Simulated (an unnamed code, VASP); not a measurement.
**MgGa23N24 in two plane-wave programs**

One calculation is typed for both programs; each brings its own data sets and cutoff. How far apart do they land? The structure shown is the end of the VASP relaxation below.

Method: plane waves, with VASP 6.6.1 beside it; single point at PBEsol, in the unnamed code.

### 1. Set-up

The cell holds 48 atoms: 1 Mg, 23 Ga and 24 N. Its edges and angles: a = 9.652 Å, b = 6.435 Å, c = 10.473 Å, α = 90.0°, β = 90.0°, γ = 120.0°. It derives from GaN. Nearest the centre at fractional (0.222, 0.167, 0.250): Mg1 at 0.01 Å, N37 at 2.01 Å, N39 at 2.02 Å, N41 at 2.04 Å, N25 at 2.04 Å, Ga13 at 3.20 Å, Ga15 at 3.20 Å, Ga17 at 3.20 Å. The cell carries charge −1.

As a file:

```xyz
48
Lattice="9.6519 0.0000 0.0000 -3.2173 5.5725 0.0000 0.0000 0.0000 10.4726" Properties=species:S:1:pos:R:3 pbc="T T T"
Mg    1.6142    0.9280    2.6052
Ga    1.6074    0.9249    7.8435
Ga   -0.0279    3.6953    2.5881
Ga    0.0005    3.7129    7.8486
Ga    4.8093    0.9299    2.6014
Ga    4.8279    0.9267    7.8470
Ga    3.2250    3.7053    2.5985
Ga    3.2179    3.7190    7.8474
Ga    8.0563    0.9446    2.5998
Ga    8.0424    0.9294    7.8483
Ga    6.4467    3.7072    2.5962
Ga    6.4344    3.7120    7.8485
Ga    0.0106    1.8487    5.2252
Ga   -0.0044    1.8588    0.0126
Ga   -1.6083    4.6520    5.2229
Ga   -1.6091    4.6333    0.0119
Ga    3.2023    1.8487    5.2296
Ga    3.2234    1.8584    0.0035
Ga    1.6031    4.6384    5.2131
Ga    1.6042    4.6405    0.0022
Ga    6.4323    1.8546    5.2191
Ga    6.4335    1.8534    0.0093
Ga    4.8256    4.6413    5.2178
Ga    4.8239    4.6427    0.0051
N     1.6080    0.9258    4.6512
N     1.6090    0.9247    9.8149
N    -0.0045    3.7091    4.5807
N     0.0042    3.7153    9.8082
N     4.8222    0.9268    4.5847
N     4.8316    0.9222    9.8125
N     3.2178    3.7125    4.5827
N     3.2160    3.7206    9.8130
N     8.0403    0.9273    4.5850
N     8.0377    0.9242    9.8132
N     6.4321    3.7096    4.5811
N     6.4262    3.7078    9.8149
N    -0.0405    1.8724    1.9440
N    -0.0065    1.8582    7.2091
N    -1.6197    4.5915    1.9453
N    -1.6103    4.6333    7.2082
N     3.2721    1.8910    1.9393
N     3.2248    1.8625    7.2135
N     1.6044    4.6360    1.9713
N     1.6088    4.6435    7.1912
N     6.4242    1.8375    1.9733
N     6.4339    1.8555    7.1946
N     4.8309    4.6545    1.9715
N     4.8278    4.6447    7.1948
```

### 2. VASP: relaxation, PBEsol

This run makes the geometry at which the two programs are then compared.

Lines of VASP's logs that name or quote its potential files are left out.

Input file INCAR:

```
SYSTEM = MgGa23N24
PREC = Normal
ENCUT = 400
EDIFF = 1E-05
NELM = 120
ISMEAR = 0
SIGMA = 0.05
LREAL = Auto
ALGO = Fast
GGA = PS
NELECT = 192
NBANDS = 136
LORBIT = 11
LWAVE = True
LCHARG = .FALSE.
NCORE = 8
IBRION = 2
NSW = 50
ISIF = 2
EDIFFG = -0.03
POTIM = 0.4
MAXMIX = 40
ISYM = 0
```

Input file POSCAR:

```
MgGa23N24
1.0
    9.6519319482      0.0000000000      0.0000000000
   -3.2173106494      5.5725455084      0.0000000000
    0.0000000000      0.0000000000     10.4725957030
Mg Ga N
1 23 24
Direct
    0.2247707700      0.1710898800      0.2505336600
    0.2222222200      0.1666666700      0.7495870800
    0.2215961000      0.6697951400      0.2506314400
    0.2222222200      0.6666666700      0.7495870800
    0.5529741800      0.1657896400      0.2482059900
    0.5555555600      0.1666666700      0.7495870800
    0.5526637000      0.6652820600      0.2496104000
    0.5555555600      0.6666666700      0.7495870800
    0.8770722300      0.1564971000      0.2490864300
    0.8888888900      0.1666666700      0.7495870800
    0.8888888900      0.6666666700      0.2495870800
    0.8888888900      0.6666666700      0.7495870800
    0.1065559900      0.3244608600      0.5000668000
    0.1092474500      0.3267258400      0.9976299000
    0.1091918200      0.8282472300      0.4993055700
    0.1114717500      0.8335249100      0.9981367500
    0.4478891300      0.3381309600      0.5005061900
    0.4432141900      0.3372722100      0.9981506500
    0.4444444400      0.8333333300      0.4995870800
    0.4444444400      0.8333333300      0.9995870800
    0.7777777800      0.3333333300      0.4995870800
    0.7777777800      0.3333333300      0.9995870800
    0.7777777800      0.8333333300      0.4995870800
    0.7777777800      0.8333333300      0.9995870800
    0.2210519700      0.1707164000      0.4386389500
    0.2243873000      0.1648081900      0.9336680700
    0.2222222200      0.6666666700      0.4379129200
    0.2222222200      0.6666666700      0.9379129200
    0.5555555600      0.1666666700      0.4379129200
    0.5555555600      0.1666666700      0.9379129200
    0.5555555600      0.6666666700      0.4379129200
    0.5555555600      0.6666666700      0.9379129200
    0.8888888900      0.1666666700      0.4379129200
    0.8888888900      0.1666666700      0.9379129200
    0.8888888900      0.6666666700      0.4379129200
    0.8888888900      0.6666666700      0.9379129200
    0.1163612400      0.3327341900      0.1859404400
    0.1111111100      0.3333333300      0.6879129200
    0.1112412400      0.8334073500      0.1858659200
    0.1111111100      0.8333333300      0.6879129200
    0.4464450600      0.3251251300      0.1808481100
    0.4444444400      0.3333333300      0.6879129200
    0.4444444400      0.8333333300      0.1879129200
    0.4444444400      0.8333333300      0.6879129200
    0.7777777800      0.3333333300      0.1879129200
    0.7777777800      0.3333333300      0.6879129200
    0.7777777800      0.8333333300      0.1879129200
    0.7777777800      0.8333333300      0.6879129200
```

Input file KPOINTS:

```
Automatic mesh
0
Gamma
2 2 1
0 0 0
```

The projector-augmented-wave data sets are Mg, Ga and N (PBE family, release 64).

Launch:

```console
mpirun -np 8 vasp_std
```

Numbers of over 12 decimals in the logs are rounded to 6 here.

Output:

```text
[banner, memory and clock lines left out]
running    8 mpi-ranks, on    1 nodes
[...]
|                                                                             |
|           W    W    AA    RRRRR   N    N  II  N    N   GGGG   !!!           |
|           W    W   A  A   R    R  NN   N  II  NN   N  G    G  !!!           |
|           W    W  A    A  R    R  N N  N  II  N N  N  G       !!!           |
|           W WW W  AAAAAA  RRRRR   N  N N  II  N  N N  G  GGG   !            |
|           WW  WW  A    A  R   R   N   NN  II  N   NN  G    G                |
|           W    W  A    A  R    R  N    N  II  N    N   GGGG   !!!           |
|                                                                             |
|     For optimal performance we recommend to set                             |
|       NCORE = 2 up to number-of-cores-per-socket                            |
|     NCORE specifies how many cores store one orbital (NPAR=cpu/NCORE).      |
|     This setting can greatly improve the performance of VASP for DFT.       |
[...]
RMM:  15    -0.307202562769E+03    0.19396E-04   -0.99454E-05  1033   0.231E-02    0.731E-03
RMM:  16    -0.307202564722E+03   -0.19529E-05   -0.33894E-05   858   0.114E-02
   1 F= -.30720256E+03 E0= -.30720256E+03  d E =-.307203E+03
[... from here on, the cycles between the ionic steps are left out ...]
   2 F= -.30781370E+03 E0= -.30781370E+03  d E =-.611139E+00
   3 F= -.30783052E+03 E0= -.30783052E+03  d E =-.627959E+00
   4 F= -.30788808E+03 E0= -.30788808E+03  d E =-.575606E-01
   5 F= -.30788808E+03 E0= -.30788808E+03  d E =-.575605E-01
   6 F= -.30790132E+03 E0= -.30790132E+03  d E =-.132334E-01
   7 F= -.30790251E+03 E0= -.30790251E+03  d E =-.144218E-01
   8 F= -.30790746E+03 E0= -.30790746E+03  d E =-.495842E-02
   9 F= -.30790760E+03 E0= -.30790760E+03  d E =-.509261E-02
  10 F= -.30790954E+03 E0= -.30790954E+03  d E =-.193717E-02
  11 F= -.30790957E+03 E0= -.30790957E+03  d E =-.197156E-02
  12 F= -.30791039E+03 E0= -.30791039E+03  d E =-.823604E-03
  13 F= -.30791039E+03 E0= -.30791039E+03  d E =-.824560E-03
  14 F= -.30791079E+03 E0= -.30791079E+03  d E =-.394000E-03
 trial-energy change:   -0.000394  1 .order   -0.000393   -0.000775   -0.000011
 step:   1.1357(harm=  1.1357)  dis= 0.00219  next Energy=  -307.910788 (dE=-0.393E-03)
 reached required accuracy - stopping structural energy minimisation
 writing wavefunctions
```

Hardware: 8 MPI ranks of Intel Xeon Platinum 8259CL at 2.50GHz (Skylake/Cascade Lake), shared host.

Parts of OUTCAR (step 2):

```text
  Total        0.8507956      1.3004462     -0.9830590     -0.6771990     -0.0533297      0.0058622
  in kB        2.4199901      3.6989697     -2.7961983     -1.9262148     -0.1516901      0.0166744
  external PRESSURE =       1.1075871 kB  Pullay stress =       0.0000000 kB

 POSITION                                       TOTAL-FORCE (eV/Angst)
 -----------------------------------------------------------------------------------
      1.61420      0.92796      2.60524        -0.010471      0.004675     -0.014471
      1.60744      0.92485      7.84355         0.012423      0.010098      0.002475
     -0.02787      3.69533      2.58814        -0.001039      0.002122      0.007842
      0.00048      3.71289      7.84860        -0.000022      0.006700     -0.014540
      4.80931      0.92989      2.60136         0.025698     -0.004767      0.006861
      4.82794      0.92665      7.84703         0.008620     -0.005917      0.023608
      3.22501      3.70529      2.59845         0.011146     -0.010841      0.015486
      3.21787      3.71896      7.84735         0.000544     -0.012684     -0.010955
      8.05629      0.94457      2.59978        -0.007228     -0.001943     -0.000546
      8.04236      0.92945      7.84827        -0.000091     -0.001371      0.004983
      6.44673      3.70721      2.59620        -0.020006      0.005374     -0.015856
      6.43442      3.71203      7.84849        -0.009911     -0.005432      0.001971
      0.01058      1.84868      5.22522         0.013743      0.000208      0.004793
     -0.00436      1.85885      0.01264        -0.001942     -0.004874     -0.019253
[...]
-----------------------------------------------------------------------------------
    total drift:                                0.002671     -0.111902      0.366765

  FREE ENERGIE OF THE ION-ELECTRON SYSTEM (eV)
  ---------------------------------------------------
  free  energy   TOTEN  =      -307.9107889059 eV

  energy  without entropy=     -307.9107889059  energy(sigma->0) =     -307.91078891

 reached required accuracy - stopping structural energy minimisation

[... 2 further parts left out ...]
[key lines of the parts left out:]
E-fermi :   3.1095
```

The cell is charged against a uniform background. The data set Ga keeps the semicore shell frozen, which is cheaper and a little less accurate.

[end of part 1 of 2]

[Lines on the potential files, build, host, timing and source positions are cut from VASP's logs without a mark.]

[Logs are printed without paths, hosts, clocks, repeated set-up lines and the standing remarks that a program may print on its own settings, such as how far it seeks lower states.]

[Hosts, paths, dates, database ids (printed as entryN), source tags and the programs' standing remarks are cut or masked in the printed files.]
